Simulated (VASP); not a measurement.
# Rb2Pd (I4/mmm) in VASP: further runs, part 2 of 2

VASP 6.6.1.

## 3. Single point, r2SCAN

File POSCAR:

```
Rb2Pd
1.0
    0.0000000000      3.6735545563      5.1944061427
    3.6735545563      0.0000000000      5.1944061427
    3.6735545563      3.6735545563      0.0000000000
Rb Pd
2 1
Direct
    0.2500000000      0.2500000000      0.2500000000
    0.7500000000      0.7500000000      0.7500000000
    0.0000000000      0.0000000000      0.0000000000
```

File INCAR.step1:

```
PREC = Accurate ; ENCUT = 520
ISMEAR = 0 ; SIGMA = 0.05
LREAL = False ; LASPH = True
NELM = 100 ; NBANDS = 21
GGA = PE ; ALGO = Normal
EDIFF = 1E-4 ; LWAVE = True
LCHARG = False
```

File INCAR.step2:

```
PREC = Accurate ; ENCUT = 520
EDIFF = 1E-7 ; ISMEAR = 0
SIGMA = 0.05 ; LREAL = False
LASPH = True ; NELM = 100
ALGO = Normal ; ISIF = 2
LWAVE = False ; LCHARG = True
METAGGA = R2SCAN ; LMIXTAU = True
LELF = True ; LVHAR = True
NBANDS = 21 ; ISTART = 1
```

File KPOINTS:

```
Automatic mesh
0
Gamma
  6 6 6
```

Potentials or basis: VASP PAW PBE potentials, release 64 (Rb_sv, Pd).

Started as:

```bash
$ cat potpaw_PBE.64/Rb_sv/POTCAR potpaw_PBE.64/Pd/POTCAR > POTCAR
$ cp INCAR.step1 INCAR
$ mpirun -np 1 vasp_std > vasp.out
$ cp INCAR.step2 INCAR
$ mpirun -np 1 vasp_std > vasp.out
```

OUTCAR:

```text
PREC = Accurate
   ENCUT = 520
   EDIFF = 1E-7
   ISMEAR = 0
   LREAL = False
   LASPH = True
   NELM = 100
   ISIF = 2
   METAGGA = R2SCAN
   ISTART = 1

 ion  position               nearest neighbor table
   1  0.250  0.250  0.250-   3 3.67   3 3.67   3 3.67   3 3.67   2 3.67   2 3.67   2 3.67   2 3.67
                             2 5.19   2 5.19
   2  0.750  0.750  0.750-   3 3.67   3 3.67   3 3.67   3 3.67   1 3.67   1 3.67   1 3.67   1 3.67
                             1 5.19   1 5.19
   3  0.000  0.000  0.000-   2 3.67   2 3.67   2 3.67   1 3.67   2 3.67   1 3.67   1 3.67   1 3.67

  LATTYP: Found a body centered tetragonal cell.
 ALAT       =     5.1951906756
 C/A-ratio  =     1.9996979772

  Lattice vectors:

 A1 = (  -3.6735545563,   0.0000000000,   5.1944061427)
 A2 = (   3.6735545563,   0.0000000000,   5.1944061427)
 A3 = (   0.0000000000,   3.6735545563,  -5.1944061427)

Analysis of symmetry for initial positions (statically):
=====================================================================
 Subroutine PRICEL returns:
 Original cell was already a primitive cell.

 Routine SETGRP: Setting up the symmetry group for a
 body centered tetragonal supercell.

 Subroutine GETGRP returns: Found 16 space group operations
 (whereof 16 operations were pure point group operations)
 out of a pool of 16 trial point group operations.

The static configuration has the point symmetry D_4h.

Analysis of symmetry for dynamics (positions and initial velocities):
=====================================================================
 Subroutine PRICEL returns:
 Original cell was already a primitive cell.

 Routine SETGRP: Setting up the symmetry group for a
 body centered tetragonal supercell.

 Subroutine GETGRP returns: Found 16 space group operations
 (whereof 16 operations were pure point group operations)
 out of a pool of 16 trial point group operations.

The dynamic configuration has the point symmetry D_4h.

 Subroutine INISYM returns: Found 16 space group operations
 (whereof 16 operations are pure point group operations),
 and found     1 'primitive' translations

----------------------------------------------------------------------------------------

                                     Primitive cell

  volume of cell :     140.1971

  direct lattice vectors                    reciprocal lattice vectors
     0.000000000  3.673554556  5.194406143    -0.136107955  0.136107955  0.096257394
     3.673554556  0.000000000  5.194406143     0.136107955 -0.136107955  0.096257394
     3.673554556  3.673554556  0.000000000     0.136107955  0.136107955 -0.096257394

  length of vectors
     6.362142584  6.362142584  5.195190676     0.215212075  0.215212075  0.215212075

  position of ions in fractional coordinates (direct lattice)
     0.250000000  0.250000000  0.250000000
     0.750000000  0.750000000  0.750000000
     0.000000000  0.000000000  0.000000000

  ion indices of the primitive-cell ions
   primitive index   ion index
                 1           1
                 2           2
                 3           3

----------------------------------------------------------------------------------------

 KPOINTS: Automatic mesh

Automatic generation of k-mesh.
 Grid dimensions read from file:
 generate k-points for:    6    6    6

 Generating k-lattice:

  Cartesian coordinates                     Fractional coordinates (reciprocal lattice)
    -0.022684659  0.022684659  0.016042899     0.166666667 -0.000000000  0.000000000
     0.022684659 -0.022684659  0.016042899    -0.000000000  0.166666667  0.000000000
     0.022684659  0.022684659 -0.016042899     0.000000000  0.000000000  0.166666667

  Length of vectors
     0.035868679  0.035868679  0.035868679

  Shift w.r.t. Gamma in fractional coordinates (k-lattice)
     0.000000000  0.000000000  0.000000000

 Subroutine IBZKPT returns following result:
 ===========================================

 Found     30 irreducible k-points:

 Following reciprocal coordinates:
            Coordinates               Weight
  0.000000  0.000000  0.000000      1.000000
  0.166667 -0.000000  0.000000      8.000000
  0.333333  0.000000  0.000000      8.000000
  0.500000  0.000000  0.000000      4.000000
  0.166667  0.166667  0.000000      2.000000
  0.333333  0.166667  0.000000      8.000000
[... 16 lines left out ...]
  0.333333  0.000000  0.333333      4.000000
  0.500000  0.000000  0.333333     16.000000
 [... further k-points ...]
   k-points           NKPTS =     30   k-points in BZ     NKDIM =     30   number of bands    NBANDS=     21
   number of dos      NEDOS =    301   number of ions     NIONS =      3
   total plane-waves  NPLWV =  92160
   dimension x,y,z NGX =    48 NGY =   48 NGZ =   40
   dimension x,y,z NGXF=    96 NGYF=   96 NGZF=   80
   ions per type =               2   1
   NGX,Y,Z   is equivalent  to a cutoff of  12.54, 12.54, 12.80 a.u.
   NGXF,Y,Z  is equivalent  to a cutoff of  25.09, 25.09, 25.60 a.u.
 SYSTEM =  unknown system
   PREC   = accura    normal or accurate (medium, high low for compatibility)
   ISTART =      1    job   : 0-new  1-cont  2-samecut
   ICHARG =      0    charge: 1-file 2-atom 10-const
   ISPIN  =      1    spin polarized calculation?
   LNONCOLLINEAR =      F non collinear calculations
   LSORBIT =      F    spin-orbit coupling
   LASPH  =      T    aspherical Exc in radial PAW
   ENCUT  =  520.0 eV  38.22 Ry    6.18 a.u.  11.83 11.83  9.66*2*pi/ulx,y,z
   NELM   =    100;   NELMIN=  2; NELMDL=  0     # of ELM steps
   EDIFF  = 0.1E-06   stopping-criterion for ELM
   LREAL  =      F    real-space projection
   EDIFFG = 0.1E-05   stopping-criterion for IOM
   NSW    =      0    number of steps for IOM
   IBRION =     -1    ionic relax: 0-MD 1-quasi-New 2-CG
   NFREE  =      0    steps in history (QN), initial steepest desc. (CG)
   ISIF   =      2    stress and relaxation
   ISYM   =      2    0-nonsym 1-usesym 2-fastsym
   POTIM  = 0.5000    time-step for ionic-motion
   TEBEG  =    0.0;   TEEND  =   0.0 temperature during run
   PSTRESS=    0.0 pullay stress
   NELECT =      28.0000    total number of electrons
   NUPDOWN=      -1.0000    fix difference up-down
   EMIN   =  10.00;   EMAX   =-10.00  energy-range for DOS
   EFERMI =   0.00;   METHOD = LEGACY
   ISMEAR =     0;   SIGMA  =   0.05  broadening in eV -4-tet -1-fermi 0-gaus
   EFERMI_NEDOS =   21; number of points for ismear=-14 and -15
   IALGO  =     38    algorithm
   IMIX   =      4    mixing-type and parameters
     AMIX     =   0.40;   BMIX     =  1.00
     AMIX_MAG =   1.60;   BMIX_MAG =  1.00
  volume/ion in A,a.u.               =      46.73       315.37
  Fermi-wavevector in a.u.,A,eV,Ry     =   0.956932  1.808340 12.459119  0.915719
  Thomas-Fermi vector in A             =   2.085905
   LORBIT       =      0    0 simple, 1 ext, 2 COOP (PROOUT), +10 PAW based schemes
   METAGGA = R2SCAN    functional components
   LHFCALC =     F    Hartree Fock is set to
   AEXX    =    0.0000 exact exchange contribution
   IVDW    =     0    specifies the selected vdW correction
   LEPSILON=     F    determine dielectric tensor
   LRPA    =     F    only Hartree local field effects (RPA)
 non-spin polarized calculation
 Gauss-broadening in eV      SIGMA  =   0.05
  energy-cutoff  :      520.00
  volume of cell :      140.20
 maximum number of plane-waves:      3807
   NGX = 23   NGY = 23   NGZ = 19

 number of electron      28.0000002 magnetization

 Free energy of the ion-electron system (eV)
  ---------------------------------------------------
  ext. energy  EPLUGINS =         0.00000000
  ---------------------------------------------------
  free energy    TOTEN  =       -49.80492105 eV

  energy without entropy =      -49.80443405  energy(sigma->0) =      -49.80467755

 E-fermi :   1.0113     XC(G=0):  -7.3924

 val. band max:        0.9828886655   @ k =   0.5000   0.0000   0.5000
 cond. band min:       1.3043352083   @ k =   0.5000   0.3333   0.0000
 fundamental gap:      0.3214465428
 Fermi energy:         1.0112876575

 k-point     1 :       0.0000    0.0000    0.0000
  band No.  band energies     occupation
      1     -28.5252      2.00000
      2     -28.3835      2.00000
      3     -12.4356      2.00000
      4     -12.4356      2.00000
      5     -11.9238      2.00000
      6     -11.7626      2.00000
[... 550 lines left out ...]
      5     -11.8489      2.00000
      6     -11.8211      2.00000
[... 13 lines left out ...]
     20       5.1075      0.00000
     21       5.2151      0.00000

 [... further k-points ...]

------------------------ aborting loop because EDIFF is reached ----------------------------------------

  FORCE on cell =-STRESS in cart. coord.  units (eV):
  Direction    XX          YY          ZZ          XY          YZ          ZX
  --------------------------------------------------------------------------------------
  -------------------------------------------------------------------------------------
  Total        1.3933397      1.3933397     -4.7097072      0.0000000      0.0000000     -0.0000000
  in kB       15.9231398     15.9231398    -53.8227150      0.0000000      0.0000000     -0.0000000
  external PRESSURE =      -7.3254785 kB  Pullay stress =       0.0000000 kB

 VOLUME and BASIS-vectors are now :
 -----------------------------------------------------------------------------
  energy-cutoff  :      520.00
  volume of cell :      140.20
      direct lattice vectors                 reciprocal lattice vectors
     0.000000000  3.673554556  5.194406143    -0.136107955  0.136107955  0.096257394
     3.673554556  0.000000000  5.194406143     0.136107955 -0.136107955  0.096257394
     3.673554556  3.673554556  0.000000000     0.136107955  0.136107955 -0.096257394

 POSITION                                       TOTAL-FORCE (eV/Angst)
 -----------------------------------------------------------------------------------
      1.83678      1.83678      2.59720         0.000000      0.000000     -0.000000
      5.51033      5.51033      7.79161        -0.000000     -0.000000      0.000000
      0.00000      0.00000      0.00000        -0.000000     -0.000000      0.000000
 -----------------------------------------------------------------------------------
    total drift:                               -0.000000     -0.000000     -0.000000

  FREE ENERGIE OF THE ION-ELECTRON SYSTEM (eV)
  ---------------------------------------------------
  free  energy   TOTEN  =       -49.8049210469 eV

  energy  without entropy=      -49.8044340511  energy(sigma->0) =      -49.80467755
```

Run time: 12 min. Hardware: 1 thread of Oxide Virtual Turin-like, shared host; peak memory 0.33 GiB.

What came out:

| Quantity | Value |
| --- | --- |
| Free energy | -49.8049 eV |
| Pressure | -0.7 GPa |
| Band gap on the k mesh | zero (bands 14 and 15 overlap by 0.17 eV) |

Stress tensor (GPa, compression positive):
```
 1.59  0.00  0.00
 0.00  1.59  0.00
 0.00  0.00 -5.38
```

Levels at points of the mesh, in eV from the Fermi level:
| k point | band 12 | band 13 | band 14 | band 15 | band 16 | band 17 |
| --- | --- | --- | --- | --- | --- | --- |
| (0.00, 0.00, 0.00) | -0.87 | -0.78 | -0.72 | 1.29 | 2.73 | 2.80 |
| (0.50, 0.00, 0.00) | -0.83 | -0.75 | -0.45 | 0.63 | 2.17 | 3.12 |
| (0.50, 0.50, 0.00) | -0.90 | -0.81 | -0.68 | -0.19 | 1.84 | 3.62 |
| (0.50, 0.00, 0.50) | -0.88 | -0.65 | -0.03 | 1.21 | 2.49 | 2.62 |

Caveat: the stress differs along the axes, from -5 to 2 GPa; the PAW data sets were made with another functional, which shifts forces and pressure a little.

The gap in the log of VASP goes by the Fermi energy; the results here count the filled bands.